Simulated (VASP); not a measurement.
# K2TaNbO6 (Fm-3m) in VASP: single point with PBEsol

Aim: the single point of K2TaNbO6 with PBEsol.

Program: VASP 6.6.1. These are calculated values, not measurements. Logs are shortened: lines on timing, memory, paths and dates and some standing lists are left out, and cuts for length are marked.

## 1. Starting point

It takes space group Fm-3m (No. 225, cubic). Conventional cell: a = 8.089 Å, b = 8.089 Å, c = 8.089 Å, α = 90.00°, β = 90.00°, γ = 90.00°. K (site symmetry -43m) has 12 O at 2.86 Å as nearest neighbours. Ta (site symmetry m-3m) is surrounded by 6 O at 2.01 Å. Nb (site symmetry m-3m) is surrounded by 6 O at 2.03 Å. O (site symmetry 4mm) has 1 Ta at 2.01 Å and 1 Nb at 2.03 Å as nearest neighbours.

The cell comes from a database or a generator and needn't be the stable form of this composition.

## 2. Single point, PBEsol

Input file INCAR:

```
PREC = Accurate
ENCUT = 520
EDIFF = 1E-6
ISMEAR = 0
SIGMA = 0.01
LREAL = False
LASPH = True
NELM = 60
ALGO = Normal
ISIF = 2
LWAVE = False
LCHARG = False
GGA = PS
NBANDS = 50
LUSENCCL = False
```

Input file KPOINTS:

```
Automatic mesh
0
Gamma
  2 2 2
```

Input file POSCAR:

```
K2TaNbO6
1.0
    0.0000000000      4.0444280000      4.0444280000
    4.0444280000      0.0000000000      4.0444280000
    4.0444280000      4.0444280000      0.0000000000
K Ta Nb O
2 1 1 6
Direct
    0.2500000000      0.2500000000      0.2500000000
    0.7500000000      0.7500000000      0.7500000000
    0.5000000000      0.5000000000      0.5000000000
    0.0000000000      0.0000000000      0.0000000000
    0.7490280000      0.2509720000      0.2509720000
    0.2509720000      0.7490280000      0.7490280000
    0.2509720000      0.7490280000      0.2509720000
    0.7490280000      0.2509720000      0.7490280000
    0.2509720000      0.2509720000      0.7490280000
    0.7490280000      0.7490280000      0.2509720000
```

Potentials or basis: VASP PAW PBE potentials, release 64 (K_sv, Ta_pv, Nb_sv, O).

The run is started by

```sh
> cat potpaw_PBE.64/K_sv/POTCAR potpaw_PBE.64/Ta_pv/POTCAR potpaw_PBE.64/Nb_sv/POTCAR potpaw_PBE.64/O/POTCAR > POTCAR
> mpirun -np 1 vasp_std > vasp.out
```

OUTCAR:

```text
PREC = Accurate
   ENCUT = 520
   EDIFF = 1E-6
   ISMEAR = 0
   LREAL = False
   LASPH = True
   NELM = 60
   ISIF = 2
   GGA = PS

 ion  position               nearest neighbor table
   1  0.250  0.250  0.250-   5 2.86   7 2.86   6 2.86   8 2.86   6 2.86   7 2.86   5 2.86   8 2.86
                            10 2.86   9 2.86   9 2.86  10 2.86   3 3.50   3 3.50   3 3.50   3 3.50
   2  0.750  0.750  0.750-   6 2.86   7 2.86   5 2.86   8 2.86   5 2.86   7 2.86   6 2.86   8 2.86
                            10 2.86   9 2.86   9 2.86  10 2.86   3 3.50   3 3.50   3 3.50   3 3.50
   3  0.500  0.500  0.500-   5 2.01   6 2.01   7 2.01   8 2.01   9 2.01  10 2.01   1 3.50   1 3.50
                             1 3.50   2 3.50   1 3.50   2 3.50   2 3.50   2 3.50
   4  0.000  0.000  0.000-   5 2.03   6 2.03   7 2.03   8 2.03   9 2.03  10 2.03
   5  0.749  0.251  0.251-   3 2.01   4 2.03   1 2.86   1 2.86   2 2.86   2 2.86
   6  0.251  0.749  0.749-   3 2.01   4 2.03   2 2.86   1 2.86   1 2.86   2 2.86
   7  0.251  0.749  0.251-   3 2.01   4 2.03   1 2.86   1 2.86   2 2.86   2 2.86
   8  0.749  0.251  0.749-   3 2.01   4 2.03   2 2.86   1 2.86   1 2.86   2 2.86
   9  0.251  0.251  0.749-   3 2.01   4 2.03   1 2.86   1 2.86   2 2.86   2 2.86
  10  0.749  0.749  0.251-   3 2.01   4 2.03   2 2.86   1 2.86   1 2.86   2 2.86

  LATTYP: Found a face centered cubic cell.
 ALAT       =     8.0888560000

  Lattice vectors:

 A1 = (   0.0000000000,   4.0444280000,   4.0444280000)
 A2 = (   4.0444280000,   0.0000000000,   4.0444280000)
 A3 = (   4.0444280000,   4.0444280000,   0.0000000000)

Analysis of symmetry for initial positions (statically):
=====================================================================
 Subroutine PRICEL returns:
 Original cell was already a primitive cell.

 Routine SETGRP: Setting up the symmetry group for a
 face centered cubic supercell.

 Subroutine GETGRP returns: Found 48 space group operations
 (whereof 48 operations were pure point group operations)
 out of a pool of 48 trial point group operations.

The static configuration has the point symmetry O_h .

Analysis of symmetry for dynamics (positions and initial velocities):
=====================================================================
 Subroutine PRICEL returns:
 Original cell was already a primitive cell.

 Routine SETGRP: Setting up the symmetry group for a
 face centered cubic supercell.

 Subroutine GETGRP returns: Found 48 space group operations
 (whereof 48 operations were pure point group operations)
 out of a pool of 48 trial point group operations.

The dynamic configuration has the point symmetry O_h .

 Subroutine INISYM returns: Found 48 space group operations
 (whereof 48 operations are pure point group operations),
 and found     1 'primitive' translations

----------------------------------------------------------------------------------------

                                     Primitive cell

  volume of cell :     132.3126

  direct lattice vectors                    reciprocal lattice vectors
     0.000000000  4.044428000  4.044428000    -0.123626876  0.123626876  0.123626876
     4.044428000  0.000000000  4.044428000     0.123626876 -0.123626876  0.123626876
     4.044428000  4.044428000  0.000000000     0.123626876  0.123626876 -0.123626876

  length of vectors
     5.719684930  5.719684930  5.719684930     0.214128031  0.214128031  0.214128031

  position of ions in fractional coordinates (direct lattice)
     0.250000000  0.250000000  0.250000000
     0.750000000  0.750000000  0.750000000
     0.500000000  0.500000000  0.500000000
     0.000000000  0.000000000  0.000000000
     0.749028000  0.250972000  0.250972000
     0.250972000  0.749028000  0.749028000
     0.250972000  0.749028000  0.250972000
     0.749028000  0.250972000  0.749028000
     0.250972000  0.250972000  0.749028000
     0.749028000  0.749028000  0.250972000

  ion indices of the primitive-cell ions
   primitive index   ion index
                 1           1
                 2           2
                 3           3
                 4           4
                 5           5
                 6           6
                 7           7
                 8           8
                 9           9
                10          10

----------------------------------------------------------------------------------------

 KPOINTS: Automatic mesh

Automatic generation of k-mesh.
 Grid dimensions read from file:
 generate k-points for:    2    2    2

 Generating k-lattice:

  Cartesian coordinates                     Fractional coordinates (reciprocal lattice)
    -0.061813438  0.061813438  0.061813438     0.500000000  0.000000000  0.000000000
     0.061813438 -0.061813438  0.061813438     0.000000000  0.500000000  0.000000000
     0.061813438  0.061813438 -0.061813438     0.000000000  0.000000000  0.500000000

  Length of vectors
     0.107064015  0.107064015  0.107064015

  Shift w.r.t. Gamma in fractional coordinates (k-lattice)
     0.000000000  0.000000000  0.000000000

 Subroutine IBZKPT returns following result:
 ===========================================

 Found      3 irreducible k-points:

 Following reciprocal coordinates:
            Coordinates               Weight
  0.000000  0.000000  0.000000      1.000000
  0.500000  0.000000  0.000000      4.000000
  0.500000  0.500000  0.000000      3.000000
   k-points           NKPTS =      3   k-points in BZ     NKDIM =      3   number of bands    NBANDS=     50
   number of dos      NEDOS =    301   number of ions     NIONS =     10
   total plane-waves  NPLWV = 110592
   dimension x,y,z NGX =    48 NGY =   48 NGZ =   48
   dimension x,y,z NGXF=    96 NGYF=   96 NGZF=   96
   ions per type =               2   1   1   6
   NGX,Y,Z   is equivalent  to a cutoff of  13.95, 13.95, 13.95 a.u.
   NGXF,Y,Z  is equivalent  to a cutoff of  27.90, 27.90, 27.90 a.u.
 SYSTEM =  unknown system
   PREC   = accura    normal or accurate (medium, high low for compatibility)
   ISTART =      0    job   : 0-new  1-cont  2-samecut
   ICHARG =      2    charge: 1-file 2-atom 10-const
   ISPIN  =      1    spin polarized calculation?
   LNONCOLLINEAR =      F non collinear calculations
   LSORBIT =      F    spin-orbit coupling
   LASPH  =      T    aspherical Exc in radial PAW
   ENCUT  =  520.0 eV  38.22 Ry    6.18 a.u.  10.63 10.63 10.63*2*pi/ulx,y,z
   NELM   =     60;   NELMIN=  2; NELMDL= -5     # of ELM steps
   EDIFF  = 0.1E-05   stopping-criterion for ELM
   LREAL  =      F    real-space projection
   EDIFFG = 0.1E-04   stopping-criterion for IOM
   NSW    =      0    number of steps for IOM
   IBRION =     -1    ionic relax: 0-MD 1-quasi-New 2-CG
   NFREE  =      0    steps in history (QN), initial steepest desc. (CG)
   ISIF   =      2    stress and relaxation
   ISYM   =      2    0-nonsym 1-usesym 2-fastsym
   POTIM  = 0.5000    time-step for ionic-motion
   TEBEG  =    0.0;   TEEND  =   0.0 temperature during run
   PSTRESS=    0.0 pullay stress
   NELECT =      78.0000    total number of electrons
   NUPDOWN=      -1.0000    fix difference up-down
   EMIN   =  10.00;   EMAX   =-10.00  energy-range for DOS
   EFERMI =   0.00;   METHOD = LEGACY
   ISMEAR =     0;   SIGMA  =   0.01  broadening in eV -4-tet -1-fermi 0-gaus
   EFERMI_NEDOS =   21; number of points for ismear=-14 and -15
   IALGO  =     38    algorithm
   IMIX   =      4    mixing-type and parameters
     AMIX     =   0.40;   BMIX     =  1.00
     AMIX_MAG =   1.60;   BMIX_MAG =  1.00
  volume/ion in A,a.u.               =      13.23        89.29
  Fermi-wavevector in a.u.,A,eV,Ry     =   1.372690  2.594009 25.637171  1.884279
  Thomas-Fermi vector in A             =   2.498275
   LORBIT       =      0    0 simple, 1 ext, 2 COOP (PROOUT), +10 PAW based schemes
   GGA     = PS    functional components
   LHFCALC =     F    Hartree Fock is set to
   AEXX    =    0.0000 exact exchange contribution
   IVDW    =     0    specifies the selected vdW correction
   LEPSILON=     F    determine dielectric tensor
   LRPA    =     F    only Hartree local field effects (RPA)
 non-spin polarized calculation
 Gauss-broadening in eV      SIGMA  =   0.01
  energy-cutoff  :      520.00
  volume of cell :      132.31
 maximum number of plane-waves:      3582
 NGX is ok and might be reduce to    48
   NGX = 21   NGY = 21   NGZ = 21

 number of electron      77.9999994 magnetization

 Free energy of the ion-electron system (eV)
  ---------------------------------------------------
  ext. energy  EPLUGINS =         0.00000000
  ---------------------------------------------------
  free energy    TOTEN  =       -83.14180676 eV

  energy without entropy =      -83.14180676  energy(sigma->0) =      -83.14180676

 E-fermi :   2.3103     XC(G=0): -10.9007

 val. band max:        2.2120336988   @ k =   0.0000   0.0000   0.0000
 cond. band min:       3.7565264885   @ k =   0.0000   0.0000   0.0000
 fundamental gap:      1.5444927897
 Fermi energy:         2.3103005071

 k-point     1 :       0.0000    0.0000    0.0000
  band No.  band energies     occupation
      1     -52.9821      2.00000
      2     -32.1518      2.00000
      3     -32.1518      2.00000
      4     -32.1518      2.00000
      5     -29.0750      2.00000
      6     -29.0750      2.00000
[... 42 lines left out ...]
     49      10.0771      0.00000
     50      10.0773      0.00000

 k-point     2 :       0.5000    0.0000    0.0000
  band No.  band energies     occupation
      1     -52.9821      2.00000
      2     -32.1521      2.00000
      3     -32.1515      2.00000
      4     -32.1515      2.00000
      5     -29.0777      2.00000
      6     -29.0761      2.00000
[... 42 lines left out ...]
     49      10.7547      0.00000
     50      11.3524      0.00000

 k-point     3 :       0.5000    0.5000    0.0000
  band No.  band energies     occupation
      1     -52.9821      2.00000
      2     -32.1526      2.00000
      3     -32.1521      2.00000
      4     -32.1521      2.00000
      5     -29.0763      2.00000
      6     -29.0752      2.00000
[... 42 lines left out ...]
     49      10.9384      0.00000
     50      11.4988      0.00000

------------------------ aborting loop because EDIFF is reached ----------------------------------------

  FORCE on cell =-STRESS in cart. coord.  units (eV):
  Direction    XX          YY          ZZ          XY          YZ          ZX
  --------------------------------------------------------------------------------------
  -------------------------------------------------------------------------------------
  Total       -5.7412380     -5.7412380     -5.7412380     -0.0000000     -0.0000000     -0.0000000
  in kB      -69.5208080    -69.5208080    -69.5208080     -0.0000000     -0.0000000     -0.0000000
  external PRESSURE =     -69.5208080 kB  Pullay stress =       0.0000000 kB

 VOLUME and BASIS-vectors are now :
 -----------------------------------------------------------------------------
  energy-cutoff  :      520.00
  volume of cell :      132.31
      direct lattice vectors                 reciprocal lattice vectors
     0.000000000  4.044428000  4.044428000    -0.123626876  0.123626876  0.123626876
     4.044428000  0.000000000  4.044428000     0.123626876 -0.123626876  0.123626876
     4.044428000  4.044428000  0.000000000     0.123626876  0.123626876 -0.123626876

 POSITION                                       TOTAL-FORCE (eV/Angst)
 -----------------------------------------------------------------------------------
      2.02221      2.02221      2.02221         0.000000     -0.000000      0.000000
      6.06664      6.06664      6.06664         0.000000     -0.000000      0.000000
      4.04443      4.04443      4.04443         0.000000     -0.000000      0.000000
      0.00000      0.00000      0.00000         0.000000      0.000000      0.000000
      2.03008      4.04443      4.04443        -0.364442      0.000000      0.000000
      6.05878      4.04443      4.04443         0.364442      0.000000      0.000000
      4.04443      2.03008      4.04443         0.000000     -0.364442      0.000000
      4.04443      6.05878      4.04443         0.000000      0.364442      0.000000
      4.04443      4.04443      2.03008         0.000000      0.000000     -0.364442
      4.04443      4.04443      6.05878         0.000000      0.000000      0.364442
 -----------------------------------------------------------------------------------
    total drift:                                0.000000      0.000000     -0.000000

  FREE ENERGIE OF THE ION-ELECTRON SYSTEM (eV)
  ---------------------------------------------------
  free  energy   TOTEN  =       -83.1418067627 eV

  energy  without entropy=      -83.1418067627  energy(sigma->0) =      -83.14180676
```

Run time: 26 s. Hardware: 1 × NVIDIA H100 80GB with 1 thread of AMD EPYC 7R13 (Zen 3), shared host; peak memory 1.3 GiB.

Results:

| Item | Value |
| --- | --- |
| Free energy | -83.1418 eV |
| Pressure | -7.0 GPa |
| Largest force | 0.364 eV/Å |
| Band gap on the k mesh | 1.54 eV, direct |

Forces in eV/Å, atoms in the order of the input:
```
K    0.000  0.000  0.000
K    0.000  0.000  0.000
Ta   0.000  0.000  0.000
Nb   0.000  0.000  0.000
O   -0.364  0.000  0.000
O    0.364  0.000  0.000
O    0.000 -0.364  0.000
O    0.000  0.364  0.000
O    0.000  0.000 -0.364
O    0.000  0.000  0.364
```

Caveat: the k mesh is coarse (spacing up to 0.67 Å⁻¹), so the values aren't converged; the PAW data sets were made with another functional, which shifts forces and pressure a little; spin-orbit coupling is left out, which moves the levels of the heavy elements. As with any semilocal functional, this PBEsol gap is likely too small.
